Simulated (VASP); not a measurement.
# YPO4 (I4_1/amd) in VASP: single point with PBEsol

Aim: the single point of YPO4 with PBEsol.

Program: VASP 6.6.1. These are calculated values, not measurements. Logs are shortened: lines on timing, memory, paths and dates and some standing lists are left out, and cuts for length are marked.

## Step 1: Starting point

It takes space group I4_1/amd (No. 141, tetragonal). The conventional cell has a = 6.895 Å, b = 6.895 Å, c = 6.028 Å, α = 90.00°, β = 90.00°, γ = 90.00°. Y (site symmetry -4m2) has 8 O at 2.31 to 2.38 Å as nearest neighbours. P (site symmetry -4m2) is surrounded by 4 O at 1.54 Å. Around O (site symmetry m) lie 1 P at 1.54 Å.

## Step 2: Single point, PBEsol

Contents of INCAR:

```
ALGO = Fast
EDIFF = 1E-6
ENCUT = 520
GGA = PS
ISIF = 2
ISMEAR = 0
LASPH = T
LCHARG = F
LREAL = F
LWAVE = F
NBANDS = 52
NELM = 100
PREC = Accurate
SIGMA = 0.1
```

Contents of KPOINTS:

```
k-points
0
Gamma
  4 4 4
```

Contents of POSCAR:

```
YPO4
1.0
   -3.4473500000      3.4473500000      3.0138000000
    3.4473500000     -3.4473500000      3.0138000000
    3.4473500000      3.4473500000     -3.0138000000
Y P O
2 2 8
Direct
    0.7500000000      0.2500000000      0.5000000000
    0.0000000000      0.0000000000      0.0000000000
    0.5000000000      0.5000000000      0.0000000000
    0.2500000000      0.7500000000      0.5000000000
    0.1661000000      0.3408000000      0.8253000000
    0.0908000000      0.7655000000      0.6747000000
    0.5155000000      0.3408000000      0.1747000000
    0.0908000000      0.4161000000      0.3253000000
    0.5839000000      0.9092000000      0.6747000000
    0.6592000000      0.8339000000      0.1747000000
    0.2345000000      0.9092000000      0.3253000000
    0.6592000000      0.4845000000      0.8253000000
```

Potentials or basis: VASP PAW PBE potentials, release 64 (Y_sv, P, O).

Started as:

```sh
$ cat potpaw_PBE.64/Y_sv/POTCAR potpaw_PBE.64/P/POTCAR potpaw_PBE.64/O/POTCAR > POTCAR
$ mpirun -np 1 vasp_std > vasp.out
```

OUTCAR:

```text
EDIFF = 1E-6
   ENCUT = 520
   GGA = PS
   ISIF = 2
   ISMEAR = 0
   LASPH = T
   LREAL = F
   NELM = 100
   PREC = Accurate

 ion  position               nearest neighbor table
   1  0.750  0.250  0.500-   5 2.31   7 2.31  10 2.31  12 2.31   8 2.38   9 2.38   6 2.38  11 2.38
                             4 3.01   4 3.01   2 3.76   2 3.76   2 3.76   2 3.76
   2  0.000  0.000  0.000-   6 2.31   8 2.31   9 2.31  11 2.31  10 2.38   5 2.38   7 2.38  12 2.38
                             3 3.01   3 3.01   1 3.76   1 3.76   1 3.76   1 3.76
   3  0.500  0.500  0.000-   5 1.54   7 1.54  10 1.54  12 1.54   2 3.01   2 3.01
   4  0.250  0.750  0.500-   6 1.54   8 1.54   9 1.54  11 1.54   1 3.01   1 3.01
   5  0.166  0.341  0.825-   3 1.54   1 2.31   2 2.38
   6  0.091  0.766  0.675-   4 1.54   2 2.31   1 2.38
   7  0.516  0.341  0.175-   3 1.54   1 2.31   2 2.38
   8  0.091  0.416  0.325-   4 1.54   2 2.31   1 2.38
   9  0.584  0.909  0.675-   4 1.54   2 2.31   1 2.38
  10  0.659  0.834  0.175-   3 1.54   1 2.31   2 2.38
  11  0.234  0.909  0.325-   4 1.54   2 2.31   1 2.38
  12  0.659  0.484  0.825-   3 1.54   1 2.31   2 2.38

  LATTYP: Found a body centered tetragonal cell.
 ALAT       =     6.8947000000
 C/A-ratio  =     0.8742367326

  Lattice vectors:

 A1 = (  -3.4473500000,   3.4473500000,   3.0138000000)
 A2 = (   3.4473500000,  -3.4473500000,   3.0138000000)
 A3 = (   3.4473500000,   3.4473500000,  -3.0138000000)

Analysis of symmetry for initial positions (statically):
=====================================================================
 Subroutine PRICEL returns:
 Original cell was already a primitive cell.

 Routine SETGRP: Setting up the symmetry group for a
 body centered tetragonal supercell.

 Subroutine GETGRP returns: Found 16 space group operations
 (whereof  8 operations were pure point group operations)
 out of a pool of 16 trial point group operations.

The static configuration has the point symmetry D_2d.
 The point group associated with its full space group is D_4h.

Analysis of symmetry for dynamics (positions and initial velocities):
=====================================================================
 Subroutine PRICEL returns:
 Original cell was already a primitive cell.

 Routine SETGRP: Setting up the symmetry group for a
 body centered tetragonal supercell.

 Subroutine GETGRP returns: Found 16 space group operations
 (whereof  8 operations were pure point group operations)
 out of a pool of 16 trial point group operations.

The dynamic configuration has the point symmetry D_2d.
 The point group associated with its full space group is D_4h.

 Subroutine INISYM returns: Found 16 space group operations
 (whereof  8 operations are pure point group operations),
 and found     1 'primitive' translations

----------------------------------------------------------------------------------------

                                     Primitive cell

  volume of cell :     143.2667

  direct lattice vectors                    reciprocal lattice vectors
    -3.447350000  3.447350000  3.013800000     0.000000000  0.145038943  0.165903511
     3.447350000 -3.447350000  3.013800000     0.145038943  0.000000000  0.165903511
     3.447350000  3.447350000 -3.013800000     0.145038943  0.145038943  0.000000000

  length of vectors
     5.731617092  5.731617092  5.731617092     0.220363948  0.220363948  0.205116040

  position of ions in fractional coordinates (direct lattice)
     0.750000000  0.250000000  0.500000000
     0.000000000  0.000000000  0.000000000
     0.500000000  0.500000000  0.000000000
     0.250000000  0.750000000  0.500000000
     0.166100000  0.340800000  0.825300000
     0.090800000  0.765500000  0.674700000
     0.515500000  0.340800000  0.174700000
     0.090800000  0.416100000  0.325300000
     0.583900000  0.909200000  0.674700000
     0.659200000  0.833900000  0.174700000
     0.234500000  0.909200000  0.325300000
     0.659200000  0.484500000  0.825300000

  ion indices of the primitive-cell ions
   primitive index   ion index
                 1           1
                 2           2
                 3           3
                 4           4
                 5           5
                 6           6
                 7           7
                 8           8
                 9           9
                10          10
                11          11
                12          12

----------------------------------------------------------------------------------------

 KPOINTS: k-points

Automatic generation of k-mesh.
 Grid dimensions read from file:
 generate k-points for:    4    4    4

 Generating k-lattice:

  Cartesian coordinates                     Fractional coordinates (reciprocal lattice)
     0.000000000  0.036259736  0.041475878     0.250000000  0.000000000  0.000000000
     0.036259736  0.000000000  0.041475878     0.000000000  0.250000000  0.000000000
     0.036259736  0.036259736  0.000000000     0.000000000  0.000000000  0.250000000

  Length of vectors
     0.055090987  0.055090987  0.051279010

  Shift w.r.t. Gamma in fractional coordinates (k-lattice)
     0.000000000  0.000000000  0.000000000

 Subroutine IBZKPT returns following result:
 ===========================================

 Found     13 irreducible k-points:

 Following reciprocal coordinates:
            Coordinates               Weight
  0.000000  0.000000  0.000000      1.000000
  0.250000  0.000000  0.000000      8.000000
  0.500000  0.000000  0.000000      4.000000
  0.250000  0.250000  0.000000      8.000000
  0.500000  0.250000  0.000000     16.000000
 -0.250000  0.250000  0.000000      4.000000
  0.500000  0.500000  0.000000      2.000000
  0.250000  0.250000  0.250000      2.000000
 -0.250000  0.250000  0.250000      4.000000
  0.500000  0.500000  0.250000      4.000000
 -0.250000  0.500000  0.250000      8.000000
 -0.250000 -0.250000  0.250000      2.000000
  0.500000  0.500000  0.500000      1.000000
   k-points           NKPTS =     13   k-points in BZ     NKDIM =     13   number of bands    NBANDS=     52
   number of dos      NEDOS =    301   number of ions     NIONS =     12
   total plane-waves  NPLWV = 110592
   dimension x,y,z NGX =    48 NGY =   48 NGZ =   48
   dimension x,y,z NGXF=    96 NGYF=   96 NGZF=   96
   ions per type =               2   2   8
   NGX,Y,Z   is equivalent  to a cutoff of  13.92, 13.92, 13.92 a.u.
   NGXF,Y,Z  is equivalent  to a cutoff of  27.84, 27.84, 27.84 a.u.
 SYSTEM =  unknown system
   PREC   = accura    normal or accurate (medium, high low for compatibility)
   ISTART =      0    job   : 0-new  1-cont  2-samecut
   ICHARG =      2    charge: 1-file 2-atom 10-const
   ISPIN  =      1    spin polarized calculation?
   LNONCOLLINEAR =      F non collinear calculations
   LSORBIT =      F    spin-orbit coupling
   LASPH  =      T    aspherical Exc in radial PAW
   ENCUT  =  520.0 eV  38.22 Ry    6.18 a.u.  10.66 10.66 10.66*2*pi/ulx,y,z
   NELM   =    100;   NELMIN=  2; NELMDL= -5     # of ELM steps
   EDIFF  = 0.1E-05   stopping-criterion for ELM
   LREAL  =      F    real-space projection
   EDIFFG = 0.1E-04   stopping-criterion for IOM
   NSW    =      0    number of steps for IOM
   IBRION =     -1    ionic relax: 0-MD 1-quasi-New 2-CG
   NFREE  =      0    steps in history (QN), initial steepest desc. (CG)
   ISIF   =      2    stress and relaxation
   ISYM   =      2    0-nonsym 1-usesym 2-fastsym
   POTIM  = 0.5000    time-step for ionic-motion
   TEBEG  =    0.0;   TEEND  =   0.0 temperature during run
   PSTRESS=    0.0 pullay stress
   NELECT =      80.0000    total number of electrons
   NUPDOWN=      -1.0000    fix difference up-down
   EMIN   =  10.00;   EMAX   =-10.00  energy-range for DOS
   EFERMI =   0.00;   METHOD = LEGACY
   ISMEAR =     0;   SIGMA  =   0.10  broadening in eV -4-tet -1-fermi 0-gaus
   EFERMI_NEDOS =   21; number of points for ismear=-14 and -15
   IALGO  =     68    algorithm
   IMIX   =      4    mixing-type and parameters
     AMIX     =   0.40;   BMIX     =  1.00
     AMIX_MAG =   1.60;   BMIX_MAG =  1.00
  volume/ion in A,a.u.               =      11.94        80.57
  Fermi-wavevector in a.u.,A,eV,Ry     =   1.348103  2.547545 24.726982  1.817382
  Thomas-Fermi vector in A             =   2.475799
   LORBIT       =      0    0 simple, 1 ext, 2 COOP (PROOUT), +10 PAW based schemes
   GGA     = PS    functional components
   LHFCALC =     F    Hartree Fock is set to
   AEXX    =    0.0000 exact exchange contribution
   IVDW    =     0    specifies the selected vdW correction
   LEPSILON=     F    determine dielectric tensor
   LRPA    =     F    only Hartree local field effects (RPA)
 non-spin polarized calculation
 RMM-DIIS sequential band-by-band and
 Gauss-broadening in eV      SIGMA  =   0.10
  energy-cutoff  :      520.00
  volume of cell :      143.27
 maximum number of plane-waves:      3883
 NGX is ok and might be reduce to    48
   NGX = 21   NGY = 21   NGZ = 21

 number of electron      79.9999999 magnetization

 Free energy of the ion-electron system (eV)
  ---------------------------------------------------
  ext. energy  EPLUGINS =         0.00000000
  ---------------------------------------------------
  free energy    TOTEN  =      -104.19049149 eV

  energy without entropy =     -104.19049149  energy(sigma->0) =     -104.19049149

 E-fermi :   2.6511     XC(G=0): -10.6988

 val. band max:        2.2097507490   @ k =   0.0000   0.0000   0.0000
 cond. band min:       8.1169944109   @ k =  -0.2500   0.2500   0.0000
 fundamental gap:      5.9072436619
 Fermi energy:         2.6510760906

 k-point     1 :       0.0000    0.0000    0.0000
  band No.  band energies     occupation
      1     -37.6043      2.00000
      2     -37.5682      2.00000
      3     -18.3365      2.00000
      4     -18.2412      2.00000
      5     -18.2187      2.00000
      6     -18.2187      2.00000
[... 44 lines left out ...]
     51      11.8220      0.00000
     52      12.1474      0.00000
[... 658 lines left out ...]
     51      11.8007      0.00000
     52      11.8093      0.00000

------------------------ aborting loop because EDIFF is reached ----------------------------------------

  FORCE on cell =-STRESS in cart. coord.  units (eV):
  Direction    XX          YY          ZZ          XY          YZ          ZX
  --------------------------------------------------------------------------------------
  -------------------------------------------------------------------------------------
  Total        0.3370831      0.3370831      0.0571519      0.0000000     -0.0000000      0.0000000
  in kB        3.7696622      3.7696622      0.6391400      0.0000000     -0.0000000      0.0000000
  external PRESSURE =       2.7261548 kB  Pullay stress =       0.0000000 kB

 VOLUME and BASIS-vectors are now :
 -----------------------------------------------------------------------------
  energy-cutoff  :      520.00
  volume of cell :      143.27
      direct lattice vectors                 reciprocal lattice vectors
    -3.447350000  3.447350000  3.013800000     0.000000000  0.145038943  0.165903511
     3.447350000 -3.447350000  3.013800000     0.145038943  0.000000000  0.165903511
     3.447350000  3.447350000 -3.013800000     0.145038943  0.145038943  0.000000000

 POSITION                                       TOTAL-FORCE (eV/Angst)
 -----------------------------------------------------------------------------------
      0.00000      3.44735      1.50690        -0.000000      0.000000      0.000000
      0.00000      0.00000      0.00000        -0.000000      0.000000     -0.000000
      0.00000      0.00000      3.01380        -0.000000      0.000000     -0.000000
      3.44735      0.00000      1.50690        -0.000000      0.000000      0.000000
      3.44735      2.24285     -0.95959        -0.000000     -0.407658     -0.376937
      4.65185      0.00000      0.54731         0.407658     -0.000000     -0.376937
      0.00000      1.20450      2.05421        -0.000000      0.407658     -0.376937
      2.24285      0.00000      0.54731        -0.407658      0.000000     -0.376937
      3.44735      1.20450      2.46649         0.000000      0.407658      0.376937
      1.20450     -0.00000      3.97339         0.407658      0.000000      0.376937
      3.44735     -1.20450      2.46649         0.000000     -0.407658      0.376937
      2.24285      3.44735      0.95959        -0.407658      0.000000      0.376937
 -----------------------------------------------------------------------------------
    total drift:                                0.000000     -0.000000      0.000000

  FREE ENERGIE OF THE ION-ELECTRON SYSTEM (eV)
  ---------------------------------------------------
  free  energy   TOTEN  =      -104.1904914893 eV

  energy  without entropy=     -104.1904914893  energy(sigma->0) =     -104.19049149
```

Run time: 1.9 min. Hardware: 1 thread of Intel Xeon 6975P-C (Granite Rapids), shared host; peak memory 0.38 GiB.

What came out:

```yaml
Free_energy: -104.1905 eV
Pressure: 0.3 GPa
Largest_force: 0.555 eV/Å
Band_gap_on_the_k_mesh: 5.91 eV, indirect (least direct gap 6.05 eV)
```

Forces in eV/Å, atoms in the order of the input:
```
Y    0.000  0.000  0.000
Y    0.000  0.000  0.000
P    0.000  0.000  0.000
P    0.000  0.000  0.000
O    0.000 -0.408 -0.377
O    0.408  0.000 -0.377
O    0.000  0.408 -0.377
O   -0.408  0.000 -0.377
O    0.000  0.408  0.377
O    0.408  0.000  0.377
O    0.000 -0.408  0.377
O   -0.408  0.000  0.377
```

Levels at points of the mesh, in eV from the valence-band top:
```
           k point  band 36  band 37  band 38  band 39  band 40  band 41  band 42  band 43  band 44  band 45
(0.00, 0.00, 0.00)    -0.76    -0.52    -0.52    -0.51     0.00     6.05     6.13     6.96     7.20     7.23
(0.50, 0.00, 0.00)    -1.09    -0.83    -0.80    -0.20    -0.14     6.27     6.44     6.92     7.03     7.60
(0.50, 0.50, 0.00)    -0.77    -0.75    -0.75    -0.46    -0.46     5.96     5.96     7.00     7.00     7.02
(0.50, 0.50, 0.50)    -1.06    -1.04    -1.04    -0.69    -0.69     6.71     6.71     7.18     7.18     7.46
```

Caveat: the PAW data sets were made with another functional, which shifts forces and pressure a little. A k mesh can miss the band edges.
